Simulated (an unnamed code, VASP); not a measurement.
# Cross-check of ZrO2 (Cubic zirconia) between VASP and the unnamed code

One calculation is typed for both programs; each brings its own data sets. How far apart do they land? The cell is taken from a series of runs on this material, whose earlier steps may have relaxed, scaled, displaced or heated it; both programs get it as it stands.

Main program and level: unnamed code; plane waves, with VASP 6.6.1 beside it; PBEsol.

## 1. The starting structure

Symmetry: Fm-3m, No. 225, cubic system. Conventional cell: a = 5.064 Å, b = 5.064 Å, c = 5.064 Å, α = 90.00°, β = 90.00°, γ = 90.00°. Nearest to Zr lie 8 O at 2.19 Å. Nearest to O lie 4 Zr at 2.19 Å. Farther neighbours and most contacts between anions are not listed.

## 2. VASP: relaxation of cell and atoms, PBEsol, pair 1

The relaxed volume is the usual yardstick between codes: in a stiff, nearly cubic crystal its relative difference is about their pressure difference at one cell divided by the bulk modulus.

Lines of VASP's logs that name or quote its potential files are left out.

The input, INCAR:

```
SYSTEM = ZrO2
PREC = Accurate
ENCUT = 600
EDIFF = 1E-07
NELM = 120
ISMEAR = 0
SIGMA = 0.01
LREAL = .FALSE.
ALGO = Normal
GGA = PS
NBANDS = 18
LASPH = .TRUE.
LORBIT = 11
LWAVE = .FALSE.
LCHARG = .FALSE.
ISIF = 3
IBRION = 2
NSW = 80
EDIFFG = -0.005
GGA_COMPAT = .FALSE.
NELMIN = 4
EFERMI = MIDGAP
KPAR = 2
```

The input, POSCAR:

```
ZrO2
1.0
    0.0000000000      2.5320990000      2.5320990000
    2.5320990000      0.0000000000      2.5320990000
    2.5320990000      2.5320990000      0.0000000000
Zr O
1 2
Direct
    0.0000000000      0.0000000000      0.0000000000
    0.2500000987      0.2500000987      0.2500000987
    0.7500000987      0.7500000987      0.7500000987
```

The input, KPOINTS:

```
Automatic mesh
0
Gamma
6 6 6
0 0 0
```

Potentials, in the order of the species: Zr_sv and O (PBE family, release 64).

On the command line:

```
$ mpirun -np 2 vasp_std
```

Numbers of over 12 decimals in the logs are rounded to 6 here.

The log of the run:

```text
[banner, memory and clock lines left out]
running    2 mpi-ranks, on    1 nodes
 distrk:  each k-point on    1 cores,    2 groups
 distr:  one band on    1 cores,    1 groups

 POSCAR found type information on POSCAR ZrO
 POSCAR found :  2 types and       3 ions
|                                                                             |
|               ----> ADVICE to this user running VASP <----                  |
|                                                                             |
|     You enforced a specific xc type in the INCAR file but a different       |
|     [... a line on the potential file left out ...]
|     I HOPE YOU KNOW WHAT YOU ARE DOING!                                     |
|                                                                             |

 LDA part: xc-table for (Slater+PW92), standard interpolation
 POSCAR, INCAR and KPOINTS ok, starting setup
 FFT: planning ... GRIDC
 FFT: planning ... GRID_SOFT
 FFT: planning ... GRID
 WAVECAR not read
 entering main loop
       N       E                     dE             d eps       ncg     rms          rms(c)
DAV:   1     0.192421610476E+03    0.19242E+03   -0.15655E+04   576   0.153E+03
DAV:   2    -0.258158638258E+02   -0.21824E+03   -0.21327E+03   696   0.374E+02
DAV:   3    -0.354212063379E+02   -0.96053E+01   -0.95605E+01   800   0.737E+01
DAV:   4    -0.357483948926E+02   -0.32719E+00   -0.32690E+00   810   0.103E+01
DAV:   5    -0.357520540745E+02   -0.36592E-02   -0.36591E-02   708   0.117E+00    0.252E+01
DAV:   6    -0.300428068447E+02    0.57092E+01   -0.22936E+01   594   0.398E+01    0.942E+00
DAV:   7    -0.299762491663E+02    0.66558E-01   -0.12681E+00   798   0.805E+00    0.712E+00
DAV:   8    -0.299317475803E+02    0.44502E-01   -0.21420E-01   598   0.446E+00    0.739E-01
DAV:   9    -0.299285866792E+02    0.31609E-02   -0.25131E-02   728   0.114E+00    0.446E-01
DAV:  10    -0.299292142120E+02   -0.62753E-03   -0.45272E-03   614   0.690E-01    0.212E-01
DAV:  11    -0.299292038650E+02    0.10347E-04   -0.13199E-03   592   0.348E-01    0.161E-01
DAV:  12    -0.299291283567E+02    0.75508E-04   -0.22415E-04   624   0.139E-01    0.105E-02
DAV:  13    -0.299291291167E+02   -0.76002E-06   -0.82529E-06   748   0.247E-02    0.691E-03
DAV:  14    -0.299291289888E+02    0.12797E-06   -0.18848E-06   660   0.108E-02    0.254E-03
DAV:  15    -0.299291289703E+02    0.18459E-07   -0.13187E-07   382   0.281E-03
   1 F= -.29929129E+02 E0= -.29929129E+02  d E =-.299291E+02
 curvature:   0.00 expect dE= 0.000E+00 dE for cont linesearch  0.000E+00
 trial: gam= 0.00000 g(F)=  0.669E-39 g(S)=  0.108E-03 ort = 0.000E+00 (trialstep = 0.100E+01)
 search vector abs. value=  0.108E-03
 bond charge predicted
       N       E                     dE             d eps       ncg     rms          rms(c)
DAV:   1    -0.299298639796E+02   -0.73499E-03   -0.24344E-02   630   0.150E+00    0.321E-01
DAV:   2    -0.299292305964E+02    0.63338E-03   -0.21349E-03   678   0.379E-01    0.123E-01
DAV:   3    -0.299290975215E+02    0.13307E-03   -0.47860E-04   782   0.178E-01    0.248E-02
DAV:   4    -0.299290974362E+02    0.85292E-07   -0.56243E-05   862   0.513E-02    0.243E-02
DAV:   5    -0.299291019690E+02   -0.45328E-05   -0.45549E-06   918   0.127E-02    0.124E-02
DAV:   6    -0.299291034709E+02   -0.15019E-05   -0.67555E-06   932   0.140E-02    0.142E-03
DAV:   7    -0.299291035079E+02   -0.37032E-07   -0.67828E-08   360   0.201E-03
   2 F= -.29929104E+02 E0= -.29929104E+02  d E =0.254624E-04
 trial-energy change:    0.000025  1 .order    0.000025   -0.000108    0.000158
 step:   0.4034(harm=  0.4066)  dis= 0.00000  next Energy=   -29.929151 (dE=-0.218E-04)
 bond charge predicted
       N       E                     dE             d eps       ncg     rms          rms(c)
DAV:   1    -0.299294200168E+02   -0.31655E-03   -0.86591E-03   626   0.895E-01    0.191E-01
DAV:   2    -0.299291917537E+02    0.22826E-03   -0.75617E-04   672   0.226E-01    0.731E-02
DAV:   3    -0.299291435827E+02    0.48171E-04   -0.17074E-04   790   0.106E-01    0.148E-02
DAV:   4    -0.299291448084E+02   -0.12257E-05   -0.19421E-05   864   0.302E-02    0.145E-02
DAV:   5    -0.299291481027E+02   -0.32942E-05   -0.16688E-06   902   0.759E-03    0.732E-03
DAV:   6    -0.299291508975E+02   -0.27948E-05   -0.23738E-06   916   0.829E-03    0.880E-04
DAV:   7    -0.299291508676E+02    0.29897E-07   -0.23445E-08   318   0.120E-03
   3 F= -.29929151E+02 E0= -.29929151E+02  d E =-.218973E-04
 curvature:  -0.20 expect dE=-0.169E-09 dE for cont linesearch -0.169E-09
 trial: gam= 0.00000 g(F)=  0.118E-39 g(S)=  0.833E-09 ort =-0.300E-06 (trialstep = 0.881E+00)
 search vector abs. value=  0.933E-09
 reached required accuracy - stopping structural energy minimisation
```

Parts of OUTCAR (step 2):

```text
ion  position               nearest neighbor table
   1  0.000  0.000  0.000-   3 2.19   2 2.19   2 2.19   2 2.19   3 2.19   3 2.19   3 2.19   2 2.19

  LATTYP: Found a face centered cubic cell.
 ALAT       =     5.0641980000

 Subroutine GETGRP returns: Found 48 space group operations
 (whereof 48 operations were pure point group operations)

The static configuration has the point symmetry O_h .

 Found     16 irreducible k-points:

   k-points           NKPTS =     16   k-points in BZ     NKDIM =     16   number of bands    NBANDS=     18

   dimension x,y,z NGX =    30 NGY =   30 NGZ =   30
   dimension x,y,z NGXF=    60 NGYF=   60 NGZF=   60

   ENCUT  =  600.0 eV  44.10 Ry    6.64 a.u.   7.15  7.15  7.15*2*pi/ulx,y,z

   NELECT =      24.0000    total number of electrons

 k-points in reciprocal lattice and weights: Automatic mesh
   0.00000000  0.00000000  0.00000000       0.005
   0.16666667  0.00000000  0.00000000       0.037
   0.33333333  0.00000000  0.00000000       0.037
   0.50000000  0.00000000  0.00000000       0.019
   0.16666667  0.16666667  0.00000000       0.028
   0.33333333  0.16666667  0.00000000       0.111
   0.50000000  0.16666667  0.00000000       0.111
  -0.33333333  0.16666667  0.00000000       0.111
  -0.16666667  0.16666667  0.00000000       0.056
[...]
-0.33333333  0.33333333  0.16666667       0.111
  -0.33333333  0.50000000  0.16666667       0.056

 average (electrostatic) potential at core
       1 -75.3848       2 -66.3913       3 -66.3913

 E-fermi :   8.9101

 k-point     1 :       0.0000    0.0000    0.0000
  band No.  band energies     occupation
    ...
      8       1.8806      2.00000
      9       1.8806      2.00000
     10       6.7048      2.00000
     11       6.7048      2.00000
     12       6.7048      2.00000
     13      10.5701      0.00000
     14      10.5701      0.00000
     15      13.7288      0.00000
     16      16.8258      0.00000
     17      16.8258      0.00000
    ...

 k-point     2 :       0.1667    0.0000    0.0000
  band No.  band energies     occupation
    ...
      8       2.1451      2.00000
      9       2.6197      2.00000
     10       6.0894      2.00000
     11       6.2391      2.00000
     12       6.2391      2.00000
     13      11.0430      0.00000
     14      11.0430      0.00000
     15      14.3630      0.00000
     16      16.0959      0.00000
     17      16.4348      0.00000
    ...

 k-point     3 :       0.3333    0.0000    0.0000
  band No.  band energies     occupation
    ...
      8       2.6731      2.00000
      9       4.0195      2.00000
     10       5.1370      2.00000
     11       5.6841      2.00000
     12       5.6841      2.00000
     13      11.3791      0.00000
     14      11.3791      0.00000
     15      13.6029      0.00000
     16      15.9523      0.00000
     17      15.9523      0.00000
    ...

  Total       -0.0001314     -0.0001314     -0.0001314      0.0000000      0.0000000      0.0000000
  in kB       -0.0064761     -0.0064761     -0.0064761      0.0000000      0.0000000      0.0000000
  external PRESSURE =      -0.0064761 kB  Pullay stress =       0.0000000 kB

  energy-cutoff  :      600.00
  volume of cell :       32.50
      direct lattice vectors                 reciprocal lattice vectors
     0.000000000  2.532877260  2.532877260    -0.197403959  0.197403959  0.197403959
     2.532877260  0.000000000  2.532877260     0.197403959 -0.197403959  0.197403959
     2.532877260  2.532877260 -0.000000000     0.197403959  0.197403959 -0.197403959

 POSITION                                       TOTAL-FORCE (eV/Angst)
 -----------------------------------------------------------------------------------
      0.00000      0.00000      0.00000         0.000000     -0.000000      0.000000
      1.26644      1.26644      1.26644         0.000000      0.000000      0.000000
      3.79932      3.79932      3.79932        -0.000000     -0.000000     -0.000000
 -----------------------------------------------------------------------------------
    total drift:                               -0.001136     -0.001136     -0.001136

  FREE ENERGIE OF THE ION-ELECTRON SYSTEM (eV)
  ---------------------------------------------------
  free  energy   TOTEN  =       -29.9291508676 eV

  energy  without entropy=      -29.9291508676  energy(sigma->0) =      -29.92915087

 reached required accuracy - stopping structural energy minimisation

 total charge
# of ion       s       p       d       tot
------------------------------------------
    1        2.174   6.054   1.338   9.566
    2        1.556   3.527   0.000   5.083
    3        1.556   3.527   0.000   5.083
--------------------------------------------------
tot          5.286  13.109   1.338  19.732

[... 3 further parts left out ...]
```

The run keeps the 48 symmetry operations of its start, so it cannot find a distortion of lower symmetry.

## 3. The unnamed code: relaxation of cell and atoms, PBEsol, pair 1

The unnamed code runs on its PAW soft_1 files.

The same cell, functional and mesh now go to the unnamed code.

The input, input.yaml:

```yaml
crystal:
  lattice:
    - [0.0, 2.5320992537, 2.5320992537]
    - [2.5320992537, 0.0, 2.5320992537]
    - [2.5320992537, 2.5320992537, 0.0]
  atoms:
    - { symbol: Zr, position: [0.0, 0.0, 0.0] }
    - { symbol: O, position: [0.25, 0.25, 0.25] }
    - { symbol: O, position: [0.75, 0.75, 0.75] }
kpoints:
  mp_grid: { grid: [6, 6, 6] }
hamiltonian:
  xc: pbesol
  pseudopotentials: { kind: paw, paw: { folder: soft_1 }, xc_functional: pbe }
scf:
  occupations: { method: fixed }
output:
  forces: true
  stress: true
  eigenvalues: true
  write_density: true
  write_potential: true
  elf: true
  volumetric_format: npy
basis:
  ecutwfc: 600.0
relax:
  adjacent_minimum: "off"
  f_tol: 0.001
  max_steps: 60
  cell: { stress_tol: 0.01 }
```

On the command line:

```
$ dft run input.yaml --threads 8 --pin off --max-ram 16384MiB --backend cpu --events-out ev --progress --plain --runs-dir out
```

The log of the run:

```text
Engine: dft, aarch64-unknown-linux-gnu
Pseudopotentials: kind: paw
Pseudopotential: Zr, paw, valence charge 12, recommended cutoff 420 eV (normal), soft_1/Zr.paw
Pseudopotential: O, paw, valence charge 6, recommended cutoff 420 eV (normal), soft_1/O.paw
Functional definition: PBEsol
  exchange = pbesol_x
  correlation = pbesol_c
Crystal: 3 atoms, lattice volume = 32.469 Å³
Basis set: ecut = 600 eV, 1067 PW (Γ), exchange–correlation on 60×60×60 points (8 copies of the dense FFT grid, shifted against one another)
Bands: 16, of which v1, the nominal top of the filled ones, is band 12 counted from 1 (11 counted from 0)
Symmetry: 48 space group operations
Space group: Fm-3m (ITA 225), of the structure as read, at distance tolerance 3.2e-5 Å
k-points: 16 of 216
Non-local potential: Zr, projectors of the file, l = 0: 3, l = 1: 2, l = 2: 2, l = 3: 1
Non-local potential: O, projectors of the file, l = 0: 2, l = 1: 2, l = 2: 1
PAW form: soft (Blöchl's): semilocal exchange-correlation on the pseudo side does not see the compensation charge
PAW frozen core: Zr, regenerated for the run's functional, and the local potential with it (the file was generated under x = pbe(κ = 0.804, μ = 0.219515), c = pbe(β = 0.066725))
PAW frozen core: O, regenerated for the run's functional, and the local potential with it (the file was generated under x = pbe(κ = 0.804, μ = 0.219515), c = pbe(β = 0.066725))
PAW one-centre angular grid: Zr, 590 points (default); XC on 64 Gauss nodes
PAW one-centre angular grid: O, 110 points (default); XC on 64 Gauss nodes
Initial density: superposition of atomic densities (chi_scale 0.1, normalization cell, long waves kept (reshape's long-wave potential 0.00 eV rms))
Initial wavefunctions: pseudopotential atomic-orbital guess
Functional: x = pbesol(κ = 0.804, μ = 0.123457), c = pbesol(β = 0.046)
SCF iter   1: F=—  HF=-5255.731852 eV  |F-HF|=—  |Δ(HF+E_count)|=         —  Δρ=5.32e-2  dr2=8.36e-1  ethr=3.10e-3  ⟨swp⟩=4.0  Hψ=1124  notcnv=0  defer=32
preconditioner: auto → none  [insulator: Δε(μ)=3.631 eV  Ē_g=17.455 eV  n_scr=14 (ndim 8)  ℏωp=30.6 eV  f_vac=0.000  ε∞_Penn≈4.1]
SCF iter   2: F=—  HF=-5255.666077 eV  |F-HF|=—  |Δ(HF+E_count)|=   6.58e-2  Δρ=3.45e-2  dr2=1.98e-1  ethr=3.10e-3  ⟨swp⟩=2.9  Hψ=525  notcnv=0  defer=32
SCF iter   3: F=—  HF=-5255.677402 eV  |F-HF|=—  |Δ(HF+E_count)|=   1.13e-2  Δρ=1.63e-2  dr2=9.88e-2  ethr=8.24e-4  ⟨swp⟩=2.4  Hψ=434  notcnv=0  defer=32
SCF iter   4: F=—  HF=-5255.666549 eV  |F-HF|=—  |Δ(HF+E_count)|=   1.09e-2  Δρ=2.30e-3  dr2=7.97e-4  ethr=4.11e-4  ⟨swp⟩=2.0  Hψ=389  notcnv=0  defer=32
SCF iter   5: F=—  HF=-5255.667168 eV  |F-HF|=—  |Δ(HF+E_count)|=   6.18e-4  Δρ=3.41e-4  dr2=1.51e-5  ethr=3.32e-6  ⟨swp⟩=2.0  Hψ=480  notcnv=0  defer=32
SCF iter   6: F=—  HF=-5255.667175 eV  |F-HF|=—  |Δ(HF+E_count)|=   6.98e-6  Δρ=8.09e-5  dr2=2.79e-6  ethr=6.28e-8  ⟨swp⟩=2.2  Hψ=436  notcnv=0  defer=2
SCF iter   7: F=-5255.667174 eV  HF=-5255.667174 eV  |F-HF|=5.85e-8  |Δ(HF+E_count)|=   5.74e-7  Δρ=1.47e-5  dr2=8.79e-8  ethr=4.17e-10  ⟨swp⟩=9.0  Hψ=2076  notcnv=0
SCF 1 converged in 7 iterations: F = -5255.667174 eV  dr2 = 8.79e-8
  greatest PAW one-centre occupation: 0.996 electrons in one spin orbital (limit 2), on the Zr atom at site 0 (counted from 0), in its partial waves of l = 0
relax step   1: F+E_penalty+E_count = -5255.66717428 eV  Δ(F+E_penalty+E_count) = +0.000e0 eV  max|allowed force component| = 1.542e-18 eV/Å  Δτ_max = 0.0000 Å  P = -0.001 GPa  Ω = 32.469 Å³  (7 SCF iters, dr2 threshold 1.00e-7 eV, accepted)
Initial density: handed on by an earlier stage of this run
Initial wavefunctions: pseudopotential atomic-orbital guess (no wavefunctions were taken with the density)
iter 1 solved again at ethr=3.97e-8 eV; its pass at ethr=3.10e-3 eV (dr2=9.52e-6 eV) is discarded
SCF iter   1: F=—  HF=-5255.667173 eV  |F-HF|=—  |Δ(HF+E_count)|=         —  Δρ=1.47e-5  dr2=8.77e-8  ethr=3.97e-8  ⟨swp⟩=3.0  Hψ=1879  notcnv=0  defer=32
preconditioner: auto → none  [insulator: Δε(μ)=3.332 eV  Ē_g=17.306 eV  n_scr=14 (ndim 8)  ℏωp=30.6 eV  f_vac=0.021  ε∞_Penn≈4.1]
SCF iter   2: F=—  HF=-5255.667174 eV  |F-HF|=—  |Δ(HF+E_count)|=   1.83e-6  Δρ=1.38e-5  dr2=4.10e-8  ethr=3.65e-10  ⟨swp⟩=2.0  Hψ=420  notcnv=0  defer=31
SCF iter   3: F=—  HF=-5255.667174 eV  |F-HF|=—  |Δ(HF+E_count)|=   7.85e-9  Δρ=3.22e-6  dr2=2.35e-9  ethr=1.71e-10  ⟨swp⟩=2.0  Hψ=360  notcnv=0  defer=31
SCF iter   4: F=—  HF=-5255.667174 eV  |F-HF|=—  |Δ(HF+E_count)|=   2.05e-9  Δρ=9.13e-7  dr2=1.67e-10  ethr=9.78e-12  ⟨swp⟩=2.3  Hψ=421  notcnv=0  defer=31
SCF iter   5: F=—  HF=-5255.667174 eV  |F-HF|=—  |Δ(HF+E_count)|=  3.00e-10  Δρ=7.86e-8  dr2=1.25e-12  ethr=1.00e-12  ⟨swp⟩=8.5  Hψ=1681  notcnv=0
SCF iter   6: F=-5255.667174 eV  HF=-5255.667174 eV  |F-HF|=1.82e-12  |Δ(HF+E_count)|=    0.00e0  Δρ=7.27e-9  dr2=1.42e-14  ethr=1.00e-12  ⟨swp⟩=4.9  Hψ=945  notcnv=0
SCF 2 converged in 6 iterations: F = -5255.667174 eV  dr2 = 1.42e-14
relax step   2: F+E_penalty+E_count = -5255.66717433 eV  Δ(F+E_penalty+E_count) = -4.755e-8 eV  max|allowed force component| = 2.506e-18 eV/Å  Δτ_max = 0.0000 Å  P = -0.001 GPa  Ω = 32.469 Å³  stress off target by 6.42e-4 GPa  SCF on the basis re-selected at this cell (its energy is not comparable with the rows above)  (6 SCF iters)
basis re-selected at this cell: Δ(F+E_penalty+E_count) = -4.755e-8 eV, ΔP = +0.000 GPa vs the last step (what re-selecting the basis moved, of the pressure what is left beyond the Pulay correction that the steps carried, after the strain that the cell walked since its last selection, with what the two solves' SCF thresholds leave and, on support functions, any second-order correction that the steps lacked; it is no m [...]
SCF converged after 6 iterations
Free energy (F): -5255.667174 eV
Harris-Foulkes:  -5255.667174 eV  (|F-HF|=1.82e-12)
Internal energy: -5255.667174 eV  (E = F + TS)
E sigma→0 (E₀):  -5255.667174 eV
Fermi energy:    12.213698 eV
--- Per-component energies (eV) ---
  E_band       = -58.704286
  E_kinetic    = 655.262561
  E_local      = -1098.433640  (includes V_loc(G=0)·N_el)
  E_nonlocal   = 178.567339
  E_hartree    = 376.947248
  E_xc         = -297.342780
  E_vxc        = -366.870289  (∫ρ·V_xc dr)
  E_paw        = -3223.038808  (= ΣΔE_a)
  E_vpaw       = -181.125130  (= ΣTr[D̂ρ^β])
  E_aug_tail   = 0.000376  (compensation charges beyond the density's cutoff)
  E_ewald      = -1847.865767
  E_core_change = 0.236297  (= ΣΔE_core)
  E_smearing   = -0.000000  (= −TS)
  E_closure    = 0.000000  (closes the sum)
  Σ components = -5255.667174   (vs F -5255.667174, Δ=0.00e0)
--- Forces (eV/Å), atoms counted from 1 ---
  atom   1  Zr    -0.00000000     0.00000000     0.00000000
  atom   2  O     -0.00000000    -0.00000000     0.00000000
  atom   3  O     -0.00000000     0.00000000     0.00000000
  max |Σ_I F_I| component: 3.76e-18 eV/Å
--- Stress (GPa, compression-positive) ---
       -0.000642       0.000000      -0.000000
       -0.000000      -0.000642      -0.000000
        0.000000      -0.000000      -0.000642
  P = ⅓ Tr σ = -0.0006 GPa (-0.006 kbar)
--- Band table (eV; the first three rows and the last of 16) ---
  k-point 0: bands = [... 8 lower, 6.8404, 11.6669, 11.6669, 11.6669, 15.5451, 15.5451, 18.6915, 21.7957]
  k-point 1: bands = [... 8 lower, 7.5805, 11.0508, 11.2022, 11.2022, 16.0155, 16.0155, 19.3289, 21.0644]
  k-point 2: bands = [... 8 lower, 8.9822, 10.0960, 10.6478, 10.6478, 16.3487, 16.3487, 18.5738, 20.9229]
  k-point 15: bands = [... 8 lower, 9.3837, 10.2098, 10.7643, 12.0610, 16.4254, 16.9359, 18.3607, 19.0187]
--- Relaxed structure (1 steps of the walk, 1 accepted, 1 SCFs on fresh bases) ---
  F+E_penalty+E_count = -5255.66717433 eV   max|allowed force component| = 2.506e-18 eV/Å   (the final SCF, on the basis selected at the relaxed cell)
  cell:  # Å, volume = 32.4692 Å³
    - [0.0, 2.5320992537, 2.5320992537]
    - [2.5320992537, 0.0, 2.5320992537]
    - [2.5320992537, 2.5320992537, 0.0]
  atoms:
    - { symbol: Zr, position: [0.0, 0.0, 0.0] }
    - { symbol: O, position: [0.250000, 0.250000, 0.250000] }
    - { symbol: O, position: [0.750000, 0.750000, 0.750000] }
```

Run time: 0.71 s. Hardware: 8 threads of Arm Neoverse V1, shared host; peak memory 0.34 GiB.

## 4. Comparison

Known differences besides the potentials themselves: fixed occupations in the unnamed code, narrow Gaussian smearing in VASP; the unnamed code makes its cores anew for this functional, VASP keeps those of its PBE data sets; the unnamed code adds a Pulay correction to the stress that steers its cell, VASP none. Total energies have different zeros and are not compared.

Compared:

```
                                         quantity  unnamed  VASP  difference
                                      volume (Å³)   32.47  32.50     -0.09 %
edge a after relaxation, in the typed setting (Å)   3.581  3.582     -0.03 %
```

(Continued in part 2 of 2.)

[Lines on the potential files, build, host, timing and source positions are cut from VASP's logs without a mark.]

[Logs are printed without paths, hosts, clocks, repeated set-up lines and the standing remarks that a program may print on its own settings, such as how far it seeks lower states.]

[Hosts, paths, dates, database ids (printed as entryN), source tags and the programs' standing remarks are cut or masked in the printed files.]

[VASP runs that did not converge can be left out without a line of their own.]
